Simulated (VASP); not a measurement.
# CdAu (Pm-3m) in VASP: relaxation of cell and atoms with r2SCAN

Aim: the relaxation of cell and atoms of CdAu with r2SCAN.

All numbers are computed with VASP 6.6.1; they aren't measurements. Logs are shortened: lines on timing, memory, paths and dates and some standing lists are left out, and cuts for length are marked.

### Step 1. The cell of the first run

The structure is cubic, space group Pm-3m (No. 221). Conventional cell: a = 3.361 Å, b = 3.361 Å, c = 3.361 Å, α = 90.00°, β = 90.00°, γ = 90.00°. Within 3.8 Å of Cd (site symmetry m-3m) lie 8 Au at 2.91 Å and 6 Cd at 3.36 Å. Within 3.8 Å of Au (site symmetry m-3m) lie 8 Cd at 2.91 Å and 6 Au at 3.36 Å.

### Step 2. Relaxation of cell and atoms, r2SCAN

POSCAR reads:

```
CdAu
1.0
    3.3609572800      0.0000000000      0.0000000000
    0.0000000000      3.3609572800      0.0000000000
    0.0000000000      0.0000000000      3.3609572800
Cd Au
1 1
Direct
    0.0000000000      0.0000000000      0.0000000000
    0.5000000000      0.5000000000      0.5000000000
```

INCAR.step1 reads:

```
SYSTEM = CdAu
PREC = Accurate
ENCUT = 600
ISMEAR = -1
SIGMA = 0.05
LREAL = .False.
LASPH = .True.
NELM = 100
GGA = PE
ALGO = Normal
EDIFF = 1E-4
LWAVE = .True.
LCHARG = .False.
```

INCAR.step2 reads:

```
SYSTEM = CdAu
PREC = Accurate
ENCUT = 600
EDIFF = 1E-6
ISMEAR = -1
SIGMA = 0.05
LREAL = .False.
LASPH = .True.
NELM = 100
ALGO = Normal
ISIF = 3
LWAVE = .False.
LCHARG = .False.
METAGGA = R2SCAN
LMIXTAU = .True.
IBRION = 2
NSW = 100
EDIFFG = -0.005
ISTART = 1
```

KPOINTS reads:

```
regular mesh
0
Gamma
  10 10 10
  0 0 0
```

Potentials or basis: VASP PAW PBE potentials, release 64 (Cd, Au).

Started as:

```
$ cat potpaw_PBE.64/Cd/POTCAR potpaw_PBE.64/Au/POTCAR > POTCAR
$ cp INCAR.step1 INCAR
$ mpirun -np 1 vasp_std > vasp.out
$ cp INCAR.step2 INCAR
$ mpirun -np 1 vasp_std > vasp.out
```

OUTCAR:

```text
SYSTEM = CdAu
   PREC = Accurate
   ENCUT = 600
   EDIFF = 1E-6
   ISMEAR = -1
   LREAL = .False.
   LASPH = .True.
   NELM = 100
   ISIF = 3
   METAGGA = R2SCAN
   IBRION = 2
   NSW = 100
   EDIFFG = -0.005
   ISTART = 1

 ion  position               nearest neighbor table
   1  0.000  0.000  0.000-   2 2.91   2 2.91   2 2.91   2 2.91   2 2.91   2 2.91   2 2.91   2 2.91

   2  0.500  0.500  0.500-   1 2.91   1 2.91   1 2.91   1 2.91   1 2.91   1 2.91   1 2.91   1 2.91

  LATTYP: Found a simple cubic cell.
 ALAT       =     3.3609572800

  Lattice vectors:

 A1 = (   3.3609572800,   0.0000000000,   0.0000000000)
 A2 = (   0.0000000000,   3.3609572800,   0.0000000000)
 A3 = (   0.0000000000,   0.0000000000,   3.3609572800)

Analysis of symmetry for initial positions (statically):
=====================================================================
 Subroutine PRICEL returns:
 Original cell was already a primitive cell.

 Routine SETGRP: Setting up the symmetry group for a
 simple cubic supercell.

 Subroutine GETGRP returns: Found 48 space group operations
 (whereof 48 operations were pure point group operations)
 out of a pool of 48 trial point group operations.

The static configuration has the point symmetry O_h .

Analysis of symmetry for dynamics (positions and initial velocities):
=====================================================================
 Subroutine PRICEL returns:
 Original cell was already a primitive cell.

 Routine SETGRP: Setting up the symmetry group for a
 simple cubic supercell.

 Subroutine GETGRP returns: Found 48 space group operations
 (whereof 48 operations were pure point group operations)
 out of a pool of 48 trial point group operations.

The dynamic configuration has the point symmetry O_h .

 Subroutine INISYM returns: Found 48 space group operations
 (whereof 48 operations are pure point group operations),
 and found     1 'primitive' translations

----------------------------------------------------------------------------------------

                                     Primitive cell

  volume of cell :      37.9655

  direct lattice vectors                    reciprocal lattice vectors
     3.360957280  0.000000000  0.000000000     0.297534279  0.000000000  0.000000000
     0.000000000  3.360957280  0.000000000     0.000000000  0.297534279  0.000000000
     0.000000000  0.000000000  3.360957280     0.000000000  0.000000000  0.297534279

  length of vectors
     3.360957280  3.360957280  3.360957280     0.297534279  0.297534279  0.297534279

  position of ions in fractional coordinates (direct lattice)
     0.000000000  0.000000000  0.000000000
     0.500000000  0.500000000  0.500000000

  ion indices of the primitive-cell ions
   primitive index   ion index
                 1           1
                 2           2

----------------------------------------------------------------------------------------

 KPOINTS: regular mesh

Automatic generation of k-mesh.
 Grid dimensions read from file:
 generate k-points for:   10   10   10

 Generating k-lattice:

  Cartesian coordinates                     Fractional coordinates (reciprocal lattice)
     0.029753428  0.000000000  0.000000000     0.100000000  0.000000000  0.000000000
     0.000000000  0.029753428  0.000000000     0.000000000  0.100000000  0.000000000
     0.000000000  0.000000000  0.029753428     0.000000000  0.000000000  0.100000000

  Length of vectors
     0.029753428  0.029753428  0.029753428

  Shift w.r.t. Gamma in fractional coordinates (k-lattice)
     0.000000000  0.000000000  0.000000000

 Subroutine IBZKPT returns following result:
 ===========================================

 Found     56 irreducible k-points:

 Following reciprocal coordinates:
            Coordinates               Weight
  0.000000  0.000000  0.000000      1.000000
  0.100000  0.000000  0.000000      6.000000
  0.200000  0.000000  0.000000      6.000000
  0.300000  0.000000  0.000000      6.000000
  0.400000  0.000000  0.000000      6.000000
  0.500000  0.000000  0.000000      3.000000
[... 16 lines left out ...]
  0.200000  0.100000  0.100000     24.000000
  0.300000  0.100000  0.100000     24.000000
 [... further k-points ...]
   k-points           NKPTS =     56   k-points in BZ     NKDIM =     56   number of bands    NBANDS=     15
   number of dos      NEDOS =    301   number of ions     NIONS =      2
   total plane-waves  NPLWV =  21952
   dimension x,y,z NGX =    28 NGY =   28 NGZ =   28
   dimension x,y,z NGXF=    56 NGYF=   56 NGZF=   56
   ions per type =               1   1
   NGX,Y,Z   is equivalent  to a cutoff of  13.85, 13.85, 13.85 a.u.
   NGXF,Y,Z  is equivalent  to a cutoff of  27.70, 27.70, 27.70 a.u.
 SYSTEM =  CdAu
   PREC   = accura    normal or accurate (medium, high low for compatibility)
   ISTART =      1    job   : 0-new  1-cont  2-samecut
   ICHARG =      0    charge: 1-file 2-atom 10-const
   ISPIN  =      1    spin polarized calculation?
   LNONCOLLINEAR =      F non collinear calculations
   LSORBIT =      F    spin-orbit coupling
   LASPH  =      T    aspherical Exc in radial PAW
   ENCUT  =  600.0 eV  44.10 Ry    6.64 a.u.   6.71  6.71  6.71*2*pi/ulx,y,z
   NELM   =    100;   NELMIN=  2; NELMDL=  0     # of ELM steps
   EDIFF  = 0.1E-05   stopping-criterion for ELM
   LREAL  =      F    real-space projection
   EDIFFG = -.5E-02   stopping-criterion for IOM
   NSW    =    100    number of steps for IOM
   IBRION =      2    ionic relax: 0-MD 1-quasi-New 2-CG
   NFREE  =      1    steps in history (QN), initial steepest desc. (CG)
   ISIF   =      3    stress and relaxation
   ISYM   =      2    0-nonsym 1-usesym 2-fastsym
   POTIM  = 0.5000    time-step for ionic-motion
   TEBEG  =    0.0;   TEEND  =   0.0 temperature during run
   PSTRESS=    0.0 pullay stress
   NELECT =      23.0000    total number of electrons
   NUPDOWN=      -1.0000    fix difference up-down
   EMIN   =  10.00;   EMAX   =-10.00  energy-range for DOS
   EFERMI =   0.00;   METHOD = LEGACY
   ISMEAR =    -1;   SIGMA  =   0.05  broadening in eV -4-tet -1-fermi 0-gaus
   EFERMI_NEDOS =   21; number of points for ismear=-14 and -15
   IALGO  =     38    algorithm
   IMIX   =      4    mixing-type and parameters
     AMIX     =   0.40;   BMIX     =  1.00
     AMIX_MAG =   1.60;   BMIX_MAG =  1.00
  volume/ion in A,a.u.               =      18.98       128.10
  Fermi-wavevector in a.u.,A,eV,Ry     =   1.385228  2.617700 26.107612  1.918855
  Thomas-Fermi vector in A             =   2.509657
   LORBIT       =      0    0 simple, 1 ext, 2 COOP (PROOUT), +10 PAW based schemes
   METAGGA = R2SCAN    functional components
   LHFCALC =     F    Hartree Fock is set to
   AEXX    =    0.0000 exact exchange contribution
   IVDW    =     0    specifies the selected vdW correction
   LEPSILON=     F    determine dielectric tensor
   LRPA    =     F    only Hartree local field effects (RPA)
 conjugate gradient relaxation of ions
 non-spin polarized calculation
  energy-cutoff  :      600.00
  volume of cell :       37.97
 maximum number of plane-waves:      1328
 NGX is ok and might be reduce to    28
   NGX = 13   NGY = 13   NGZ = 13

--------------------------------------- Ionic step        1  -------------------------------------------

 number of electron      22.9999997 magnetization

 Free energy of the ion-electron system (eV)
  ---------------------------------------------------
  ext. energy  EPLUGINS =         0.00000000
  ---------------------------------------------------
  free energy    TOTEN  =       -71.09285530 eV

  energy without entropy =      -71.08783591  energy(sigma->0) =      -71.09034560

------------------------ aborting loop because EDIFF is reached ----------------------------------------

  FORCE on cell =-STRESS in cart. coord.  units (eV):
  Direction    XX          YY          ZZ          XY          YZ          ZX
  --------------------------------------------------------------------------------------
  -------------------------------------------------------------------------------------
  Total       -0.0713943     -0.0713943     -0.0713943     -0.0000000     -0.0000000      0.0000000
  in kB       -3.0129042     -3.0129042     -3.0129042     -0.0000000     -0.0000000      0.0000000
  external PRESSURE =      -3.0129042 kB  Pullay stress =       0.0000000 kB
[... 57 lines left out ...]
  energy  without entropy=      -71.0878829765  energy(sigma->0) =      -71.09039312

--------------------------------------- Ionic step        3  -------------------------------------------

 number of electron      22.9999998 magnetization

 Free energy of the ion-electron system (eV)
  ---------------------------------------------------
  ext. energy  EPLUGINS =         0.00000000
  ---------------------------------------------------
  free energy    TOTEN  =       -71.09296431 eV

  energy without entropy =      -71.08794384  energy(sigma->0) =      -71.09045408

 E-fermi :   5.9506     XC(G=0): -12.7570

 val. band max:        5.9359178606   @ k =   0.3000   0.1000   0.1000
 cond. band min:       6.0034795883   @ k =   0.5000   0.5000   0.2000
 fundamental gap:      0.0675617277
 Fermi energy:         5.9505805076

 k-point     1 :       0.0000    0.0000    0.0000
  band No.  band energies     occupation
      1      -3.9097      2.00000
      2      -3.9097      2.00000
      3      -3.8263      2.00000
      4      -3.2154      2.00000
      5      -3.2154      2.00000
      6      -3.2154      2.00000
      7       0.7440      2.00000
      8       0.7440      2.00000
      9       2.0509      2.00000
     10       2.0509      2.00000
     11       2.0509      2.00000
     12      11.0065      0.00000
     13      11.0065      0.00000
     14      11.0065      0.00000
     15      14.2576      0.00000
[... 397 lines left out ...]
 k-point    24 :       0.3000    0.1000    0.1000
  band No.  band energies     occupation
      1      -3.6809      2.00000
      2      -3.5058      2.00000
      3      -3.4384      2.00000
      4      -3.3277      2.00000
      5      -3.1920      2.00000
      6      -1.9626      2.00000
      7       0.6999      2.00000
      8       0.9812      2.00000
      9       1.3676      2.00000
     10       1.4628      2.00000
     11       1.8915      2.00000
     12       5.9359      1.14558
     13      11.6956      0.00000
     14      12.5210      0.00000
     15      17.9834      0.00000

 [... further k-points ...]
[... 5 lines left out ...]
  --------------------------------------------------------------------------------------
  -------------------------------------------------------------------------------------
  Total       -0.0004541     -0.0004541     -0.0004541     -0.0000000     -0.0000000      0.0000000
  in kB       -0.0192212     -0.0192212     -0.0192212     -0.0000000     -0.0000000      0.0000000
  external PRESSURE =      -0.0192212 kB  Pullay stress =       0.0000000 kB
[... 17 lines left out ...]
  FREE ENERGIE OF THE ION-ELECTRON SYSTEM (eV)
  ---------------------------------------------------
  free  energy   TOTEN  =       -71.0929643086 eV

  energy  without entropy=      -71.0879438429  energy(sigma->0) =      -71.09045408

 reached required accuracy - stopping structural energy minimisation
```

Run time: 2.1 min. Hardware: 1 thread of Intel Xeon 6975P-C (Granite Rapids), shared host; peak memory 0.2 GiB.

What came out:

```
Free energy                           : -71.0930 eV
Relaxed volume                        : 18.92 Å³/atom
Relaxed cell                          : a = 3.358 Å, b = 3.358 Å, c = 3.358 Å, α = 90.00°, β = 90.00°, γ = 90.00°
Space group after relaxing (to 0.1 Å) : Pm-3m (No. 221)
Energy gained by relaxing             : 0.1 meV/atom
Ionic steps                           : 3
Pressure after relaxing               : 0.0 GPa
Band gap on the k mesh                : zero (an odd number of electrons rules out a gap without spin polarisation)
```

Step by step:
```tsv
step	energy change (eV)	largest force (eV/Å)	pressure (GPa)	volume (Å³)
1	0.0000	0.0000	-0.30	37.97
2	0.0000	0.0000	0.29	37.77
3	-0.0001	0.0000	0.00	37.85
```

Final structure:
```yaml
crystal:
  lattice:
    - [3.35754, 0.00000, 0.00000]
    - [0.00000, 3.35754, 0.00000]
    - [0.00000, 0.00000, 3.35754]
  atoms:
    - { symbol: Cd, position: [0.00000, 0.00000, 0.00000] }
    - { symbol: Au, position: [0.50000, 0.50000, 0.50000] }
```

Caveat: the PAW data sets were made with another functional, which shifts forces and pressure a little; spin-orbit coupling is left out, which moves the levels of the heavy elements.
